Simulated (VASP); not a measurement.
# YbSn (P4/mmm) in VASP: notebook

Runs on YbSn. Level: r2SCAN. Tasks: single point.

Everything below comes from runs of VASP 6.6.1. Logs are shortened: lines on timing, memory, paths and dates and some standing lists are left out, and cuts for length are marked.

### Step 1. The cell of the first run

Symmetry: P4/mmm, No. 123, tetragonal system. Conventional cell: a = 3.436 Å, b = 3.436 Å, c = 4.310 Å, α = 90.00°, β = 90.00°, γ = 90.00°. Within 4.4 Å of Yb (site symmetry 4/mmm) lie 8 Sn at 3.25 Å and 6 Yb at 3.44 to 4.31 Å. Sn (site symmetry 4/mmm) has 8 Yb at 3.25 Å and 6 Sn at 3.44 to 4.31 Å within 4.4 Å.

### Step 2. Single point, r2SCAN

File POSCAR:

```
YbSn
1.0
    3.4356533798      0.0000000000      0.0000000000
    0.0000000000      3.4356533798      0.0000000000
    0.0000000000      0.0000000000      4.3101788783
Yb Sn
1 1
Direct
    0.5000000000      0.5000000000      0.5000000000
    0.0000000000      0.0000000000      0.0000000000
```

File INCAR.step1:

```
  PREC = Accurate
  ENCUT = 800
  ISMEAR = -1
  SIGMA = 0.15
  LREAL = F
  LASPH = T
  NELM = 200
  NBANDS = 26
  GGA = PE
  ALGO = Normal
  EDIFF = 1E-5
  LWAVE = T
  LCHARG = F
  GGA_COMPAT = F
  LMAXMIX = 6
```

File INCAR.step2:

```
  PREC = Accurate
  ENCUT = 800
  EDIFF = 1E-6
  ISMEAR = -1
  SIGMA = 0.15
  LREAL = F
  LASPH = T
  NELM = 200
  ALGO = Normal
  ISIF = 2
  LWAVE = F
  LCHARG = F
  METAGGA = R2SCAN
  LMIXTAU = T
  NBANDS = 26
  ISTART = 1
  GGA_COMPAT = F
  LMAXMIX = 6
```

File KPOINTS:

```
Automatic mesh
0
Gamma
  8 8 7
```

Potentials or basis: VASP PAW PBE potentials, release 64 (Yb, Sn_d).

On the command line:

```console
$ cat potpaw_PBE.64/Yb/POTCAR potpaw_PBE.64/Sn_d/POTCAR > POTCAR
$ cp INCAR.step1 INCAR
$ mpirun -np 1 vasp_std > vasp.out
$ cp INCAR.step2 INCAR
$ mpirun -np 1 vasp_std > vasp.out
```

OUTCAR:

```text
PREC = Accurate
   ENCUT = 800
   EDIFF = 1E-6
   ISMEAR = -1
   LREAL = F
   LASPH = T
   NELM = 200
   ISIF = 2
   METAGGA = R2SCAN
   ISTART = 1

 ion  position               nearest neighbor table
   1  0.500  0.500  0.500-   2 3.25   2 3.25   2 3.25   2 3.25   2 3.25   2 3.25   2 3.25   2 3.25

   2  0.000  0.000  0.000-   1 3.25   1 3.25   1 3.25   1 3.25   1 3.25   1 3.25   1 3.25   1 3.25

  LATTYP: Found a simple tetragonal cell.
 ALAT       =     3.4356533798
 C/A-ratio  =     1.2545441585

  Lattice vectors:

 A1 = (   3.4356533798,   0.0000000000,   0.0000000000)
 A2 = (   0.0000000000,   3.4356533798,   0.0000000000)
 A3 = (   0.0000000000,   0.0000000000,   4.3101788783)

Analysis of symmetry for initial positions (statically):
=====================================================================
 Subroutine PRICEL returns:
 Original cell was already a primitive cell.

 Routine SETGRP: Setting up the symmetry group for a
 simple tetragonal supercell.

 Subroutine GETGRP returns: Found 16 space group operations
 (whereof 16 operations were pure point group operations)
 out of a pool of 16 trial point group operations.

The static configuration has the point symmetry D_4h.

Analysis of symmetry for dynamics (positions and initial velocities):
=====================================================================
 Subroutine PRICEL returns:
 Original cell was already a primitive cell.

 Routine SETGRP: Setting up the symmetry group for a
 simple tetragonal supercell.

 Subroutine GETGRP returns: Found 16 space group operations
 (whereof 16 operations were pure point group operations)
 out of a pool of 16 trial point group operations.

The dynamic configuration has the point symmetry D_4h.

 Subroutine INISYM returns: Found 16 space group operations
 (whereof 16 operations are pure point group operations),
 and found     1 'primitive' translations

----------------------------------------------------------------------------------------

                                     Primitive cell

  volume of cell :      50.8761

  direct lattice vectors                    reciprocal lattice vectors
     3.435653380  0.000000000  0.000000000     0.291065451  0.000000000  0.000000000
     0.000000000  3.435653380  0.000000000     0.000000000  0.291065451  0.000000000
[... 79 lines left out ...]
   ISPIN  =      1    spin polarized calculation?
   LNONCOLLINEAR =      F non collinear calculations
   LSORBIT =      F    spin-orbit coupling
   LASPH  =      T    aspherical Exc in radial PAW
   ENCUT  =  800.0 eV  58.80 Ry    7.67 a.u.   7.92  7.92  9.94*2*pi/ulx,y,z
   NELM   =    200;   NELMIN=  2; NELMDL=  0     # of ELM steps
   EDIFF  = 0.1E-05   stopping-criterion for ELM
   LREAL  =      F    real-space projection
   EDIFFG = 0.1E-04   stopping-criterion for IOM
   NSW    =      0    number of steps for IOM
   IBRION =     -1    ionic relax: 0-MD 1-quasi-New 2-CG
   NFREE  =      0    steps in history (QN), initial steepest desc. (CG)
   ISIF   =      2    stress and relaxation
   ISYM   =      2    0-nonsym 1-usesym 2-fastsym
   POTIM  = 0.5000    time-step for ionic-motion
   TEBEG  =    0.0;   TEEND  =   0.0 temperature during run
   PSTRESS=    0.0 pullay stress
   NELECT =      38.0000    total number of electrons
   NUPDOWN=      -1.0000    fix difference up-down
   EMIN   =  10.00;   EMAX   =-10.00  energy-range for DOS
   EFERMI =   0.00;   METHOD = LEGACY
   ISMEAR =    -1;   SIGMA  =   0.15  broadening in eV -4-tet -1-fermi 0-gaus
   EFERMI_NEDOS =   21; number of points for ismear=-14 and -15
   IALGO  =     38    algorithm
   IMIX   =      4    mixing-type and parameters
     AMIX     =   0.40;   BMIX     =  1.00
     AMIX_MAG =   1.60;   BMIX_MAG =  1.00
  volume/ion in A,a.u.               =      25.44       171.66
  Fermi-wavevector in a.u.,A,eV,Ry     =   1.485359  2.806921 30.018408  2.206291
  Thomas-Fermi vector in A             =   2.598780
   LORBIT       =      0    0 simple, 1 ext, 2 COOP (PROOUT), +10 PAW based schemes
   METAGGA = R2SCAN    functional components
   LHFCALC =     F    Hartree Fock is set to
   AEXX    =    0.0000 exact exchange contribution
   IVDW    =     0    specifies the selected vdW correction
   LEPSILON=     F    determine dielectric tensor
   LRPA    =     F    only Hartree local field effects (RPA)
 non-spin polarized calculation
  energy-cutoff  :      800.00
  volume of cell :       50.88
 maximum number of plane-waves:      2648
 NGX is ok and might be reduce to    32
   NGX = 15   NGY = 15   NGZ = 19

 number of electron      38.0000012 magnetization

 Free energy of the ion-electron system (eV)
  ---------------------------------------------------
  ext. energy  EPLUGINS =         0.00000000
  ---------------------------------------------------
  free energy    TOTEN  =       -61.81832398 eV

  energy without entropy =      -61.63647120  energy(sigma->0) =      -61.72739759

 E-fermi :   5.9471     XC(G=0): -11.7086

 val. band max:        5.9178779067   @ k =   0.5000   0.2500   0.0000
 cond. band min:       5.9794418249   @ k =   0.5000   0.1250   0.4286
 fundamental gap:      0.0615639181
 Fermi energy:         5.9470591383

 k-point     1 :       0.0000    0.0000    0.0000
  band No.  band energies     occupation
      1     -47.5605      2.00000
      2     -19.2724      2.00000
      3     -19.1293      2.00000
      4     -19.1293      2.00000
      5     -16.0043      2.00000
      6     -15.8756      2.00000
[... 685 lines left out ...]
     25      13.0401      0.00000
     26      14.0654      0.00000

 [... further k-points ...]

------------------------ aborting loop because EDIFF is reached ----------------------------------------

  FORCE on cell =-STRESS in cart. coord.  units (eV):
  Direction    XX          YY          ZZ          XY          YZ          ZX
  --------------------------------------------------------------------------------------
  -------------------------------------------------------------------------------------
  Total        0.3897466      0.3897466      0.9995040      0.0000000      0.0000000      0.0000000
  in kB       12.2737964     12.2737964     31.4761177      0.0000000      0.0000000      0.0000000
  external PRESSURE =      18.6745702 kB  Pullay stress =       0.0000000 kB

 VOLUME and BASIS-vectors are now :
 -----------------------------------------------------------------------------
  energy-cutoff  :      800.00
  volume of cell :       50.88
      direct lattice vectors                 reciprocal lattice vectors
     3.435653380  0.000000000  0.000000000     0.291065451  0.000000000  0.000000000
     0.000000000  3.435653380  0.000000000     0.000000000  0.291065451  0.000000000
     0.000000000  0.000000000  4.310178878     0.000000000  0.000000000  0.232008932

 POSITION                                       TOTAL-FORCE (eV/Angst)
 -----------------------------------------------------------------------------------
      1.71783      1.71783      2.15509         0.000000      0.000000      0.000000
      0.00000      0.00000      0.00000         0.000000      0.000000      0.000000
 -----------------------------------------------------------------------------------
    total drift:                                0.000000      0.000000     -0.000000

  FREE ENERGIE OF THE ION-ELECTRON SYSTEM (eV)
  ---------------------------------------------------
  free  energy   TOTEN  =       -61.8183239753 eV

  energy  without entropy=      -61.6364711987  energy(sigma->0) =      -61.72739759
```

OSZICAR.step1:

```text
N       E                     dE             d eps       ncg     rms          rms(c)
DAV:   1     0.309707845968E+03    0.30971E+03   -0.18963E+04  4304   0.121E+04
[... 16 lines left out ...]
DAV:  18    -0.872105320815E+01   -0.42630E-03   -0.24425E-04  4794   0.592E-01    0.564E-01
DAV:  19    -0.872054053872E+01    0.51267E-03   -0.29211E-04  4758   0.696E-01    0.391E-01
DAV:  20    -0.872046488507E+01    0.75654E-04   -0.25794E-05  3458   0.167E-01    0.320E-01
DAV:  21    -0.872041513626E+01    0.49749E-04   -0.11360E-05  2094   0.137E-01    0.219E-01
DAV:  22    -0.872036919593E+01    0.45940E-04   -0.32606E-05  3350   0.194E-01    0.142E-01
DAV:  23    -0.872035068722E+01    0.18509E-04   -0.24565E-05  2480   0.174E-01    0.791E-02
DAV:  24    -0.872035318128E+01   -0.24941E-05   -0.31846E-05  3500   0.410E-02
   1 F= -.87203532E+01 E0= -.86232626E+01  d E =-.194181E+00
```

It took 16 min on 1 thread of Intel Xeon 8259CL, shared host; peak memory 0.34 GiB.

Results:

| Property | Result |
| --- | --- |
| Free energy | -61.8183 eV |
| Pressure | 1.9 GPa |
| Band gap on the k mesh | zero (bands 19 and 20 overlap by 1.49 eV) |

Stress tensor (GPa, compression positive):
```
1.23 0.00 0.00
0.00 1.23 0.00
0.00 0.00 3.15
```

Levels at points of the mesh, in eV from the Fermi level:
```csv
k point,band 16,band 17,band 18,band 19,band 20,band 21,band 22,band 23
"(0.00, 0.00, 0.00)",-0.72,-0.66,-0.55,-0.12,0.63,3.49,3.49,5.08
"(0.50, 0.00, 0.00)",-0.70,-0.69,-0.64,-0.63,1.24,2.36,4.89,5.51
"(0.50, 0.50, 0.00)",-0.67,-0.63,-0.59,-0.59,0.38,1.97,1.97,2.69
```

Caveat: the PAW data sets were made with another functional, which shifts forces and pressure a little; spin-orbit coupling is left out, which moves the levels of the heavy elements.

### Step 3. Single point, r2SCAN

This run uses another cell than the first one, of 25.98 Å³/atom.

File POSCAR:

```
YbSn
1.0
    3.4598489191      0.0000000000      0.0000000000
    0.0000000000      3.4598489191      0.0000000000
    0.0000000000      0.0000000000      4.3405332508
Yb Sn
1 1
Direct
    0.5000000000      0.5000000000      0.5000000000
    0.0000000000      0.0000000000      0.0000000000
```

File INCAR.step1:

```
PREC = Accurate ; ENCUT = 800
ISMEAR = -1 ; SIGMA = 0.15
LREAL = F ; LASPH = T
NELM = 200 ; NBANDS = 26
GGA = PE ; ALGO = Normal
EDIFF = 1E-5 ; LWAVE = T
LCHARG = F ; GGA_COMPAT = F
LMAXMIX = 6
```

File INCAR.step2:

```
PREC = Accurate ; ENCUT = 800
EDIFF = 1E-6 ; ISMEAR = -1
SIGMA = 0.15 ; LREAL = F
LASPH = T ; NELM = 200
ALGO = Normal ; ISIF = 2
LWAVE = F ; LCHARG = F
METAGGA = R2SCAN ; LMIXTAU = T
NBANDS = 26 ; ISTART = 1
GGA_COMPAT = F ; LMAXMIX = 6
```

KPOINTS is that of step 2.

Potentials or basis: VASP PAW PBE potentials, release 64 (Yb, Sn_d).

On the command line:

```console
$ cat potpaw_PBE.64/Yb/POTCAR potpaw_PBE.64/Sn_d/POTCAR > POTCAR
$ cp INCAR.step1 INCAR
$ mpirun -np 1 vasp_std > vasp.out
$ cp INCAR.step2 INCAR
$ mpirun -np 1 vasp_std > vasp.out
```

OUTCAR:

```text
PREC = Accurate
   ENCUT = 800
   EDIFF = 1E-6
   ISMEAR = -1
   LREAL = F
   LASPH = T
   NELM = 200
   ISIF = 2
   METAGGA = R2SCAN
   ISTART = 1

 ion  position               nearest neighbor table
   1  0.500  0.500  0.500-   2 3.27   2 3.27   2 3.27   2 3.27   2 3.27   2 3.27   2 3.27   2 3.27

   2  0.000  0.000  0.000-   1 3.27   1 3.27   1 3.27   1 3.27   1 3.27   1 3.27   1 3.27   1 3.27

  LATTYP: Found a simple tetragonal cell.
 ALAT       =     3.4598489191
 C/A-ratio  =     1.2545441585

  Lattice vectors:

 A1 = (   3.4598489191,   0.0000000000,   0.0000000000)
 A2 = (   0.0000000000,   3.4598489191,   0.0000000000)
 A3 = (   0.0000000000,   0.0000000000,   4.3405332508)

Analysis of symmetry for initial positions (statically):
=====================================================================
 Subroutine PRICEL returns:
 Original cell was already a primitive cell.

 Routine SETGRP: Setting up the symmetry group for a
 simple tetragonal supercell.

 Subroutine GETGRP returns: Found 16 space group operations
 (whereof 16 operations were pure point group operations)
 out of a pool of 16 trial point group operations.

The static configuration has the point symmetry D_4h.

Analysis of symmetry for dynamics (positions and initial velocities):
=====================================================================
 Subroutine PRICEL returns:
 Original cell was already a primitive cell.

 Routine SETGRP: Setting up the symmetry group for a
 simple tetragonal supercell.

 Subroutine GETGRP returns: Found 16 space group operations
 (whereof 16 operations were pure point group operations)
 out of a pool of 16 trial point group operations.

The dynamic configuration has the point symmetry D_4h.

 Subroutine INISYM returns: Found 16 space group operations
 (whereof 16 operations are pure point group operations),
[... 108 lines left out ...]
   NUPDOWN=      -1.0000    fix difference up-down
   EMIN   =  10.00;   EMAX   =-10.00  energy-range for DOS
   EFERMI =   0.00;   METHOD = LEGACY
   ISMEAR =    -1;   SIGMA  =   0.15  broadening in eV -4-tet -1-fermi 0-gaus
   EFERMI_NEDOS =   21; number of points for ismear=-14 and -15
   IALGO  =     38    algorithm
   IMIX   =      4    mixing-type and parameters
     AMIX     =   0.40;   BMIX     =  1.00
     AMIX_MAG =   1.60;   BMIX_MAG =  1.00
  volume/ion in A,a.u.               =      25.98       175.32
  Fermi-wavevector in a.u.,A,eV,Ry     =   1.474971  2.787292 29.600024  2.175540
  Thomas-Fermi vector in A             =   2.589678
   LORBIT       =      0    0 simple, 1 ext, 2 COOP (PROOUT), +10 PAW based schemes
   METAGGA = R2SCAN    functional components
   LHFCALC =     F    Hartree Fock is set to
   AEXX    =    0.0000 exact exchange contribution
   IVDW    =     0    specifies the selected vdW correction
   LEPSILON=     F    determine dielectric tensor
   LRPA    =     F    only Hartree local field effects (RPA)
 non-spin polarized calculation
  energy-cutoff  :      800.00
  volume of cell :       51.96
 maximum number of plane-waves:      2708
 NGX is ok and might be reduce to    32
   NGX = 15   NGY = 15   NGZ = 21

 number of electron      38.0000011 magnetization

 Free energy of the ion-electron system (eV)
  ---------------------------------------------------
  ext. energy  EPLUGINS =         0.00000000
  ---------------------------------------------------
  free energy    TOTEN  =       -61.83039998 eV

  energy without entropy =      -61.64637504  energy(sigma->0) =      -61.73838751

 E-fermi :   5.7684     XC(G=0): -11.5914

 val. band max:        5.7409844217   @ k =   0.5000   0.2500   0.0000
 cond. band min:       5.7916119331   @ k =   0.5000   0.1250   0.4286
 fundamental gap:      0.0506275115
 Fermi energy:         5.7683771917

 k-point     1 :       0.0000    0.0000    0.0000
  band No.  band energies     occupation
      1     -47.7555      2.00000
      2     -19.4624      2.00000
      3     -19.3328      2.00000
      4     -19.3328      2.00000
      5     -16.1604      2.00000
      6     -16.0412      2.00000
[... 685 lines left out ...]
     25      12.7627      0.00000
     26      13.7579      0.00000

 [... further k-points ...]

------------------------ aborting loop because EDIFF is reached ----------------------------------------

  FORCE on cell =-STRESS in cart. coord.  units (eV):
  Direction    XX          YY          ZZ          XY          YZ          ZX
  --------------------------------------------------------------------------------------
  -------------------------------------------------------------------------------------
  Total       -0.0288969     -0.0288969      0.5029695      0.0000000     -0.0000000      0.0000000
  in kB       -0.8910558     -0.8910558     15.5093952      0.0000000     -0.0000000      0.0000000
  external PRESSURE =       4.5757612 kB  Pullay stress =       0.0000000 kB

 VOLUME and BASIS-vectors are now :
 -----------------------------------------------------------------------------
  energy-cutoff  :      800.00
  volume of cell :       51.96
      direct lattice vectors                 reciprocal lattice vectors
     3.459848919  0.000000000  0.000000000     0.289029962  0.000000000  0.000000000
     0.000000000  3.459848919  0.000000000     0.000000000  0.289029962  0.000000000
     0.000000000  0.000000000  4.340533251     0.000000000  0.000000000  0.230386439

 POSITION                                       TOTAL-FORCE (eV/Angst)
 -----------------------------------------------------------------------------------
      1.72992      1.72992      2.17027         0.000000      0.000000      0.000000
      0.00000      0.00000      0.00000         0.000000      0.000000      0.000000
 -----------------------------------------------------------------------------------
    total drift:                                0.000000      0.000000     -0.000000

  FREE ENERGIE OF THE ION-ELECTRON SYSTEM (eV)
  ---------------------------------------------------
  free  energy   TOTEN  =       -61.8303999838 eV

  energy  without entropy=      -61.6463750398  energy(sigma->0) =      -61.73838751
```

Run time: 17 min. Hardware: 1 thread of Intel Xeon 8259CL, shared host; peak memory 0.35 GiB.

What came out:

- Free energy: -61.8304 eV
- Pressure: 0.5 GPa
- Band gap on the k mesh: zero (bands 19 and 20 overlap by 1.54 eV)

Levels at points of the mesh, in eV from the Fermi level:
```tsv
k point	band 15	band 16	band 17	band 18	band 19	band 20	band 21	band 22	band 23	band 24
(0.00, 0.00, 0.00)	-0.71	-0.71	-0.66	-0.51	-0.14	0.67	3.41	3.41	5.03	5.03
(0.50, 0.00, 0.00)	-0.73	-0.69	-0.68	-0.64	-0.63	1.28	2.34	4.80	5.46	6.37
(0.50, 0.50, 0.00)	-0.72	-0.67	-0.63	-0.59	-0.59	0.41	1.99	1.99	2.63	3.19
```

Caveat: the PAW data sets were made with another functional, which shifts forces and pressure a little; spin-orbit coupling is left out, which moves the levels of the heavy elements.

[end of part 1 of 2]
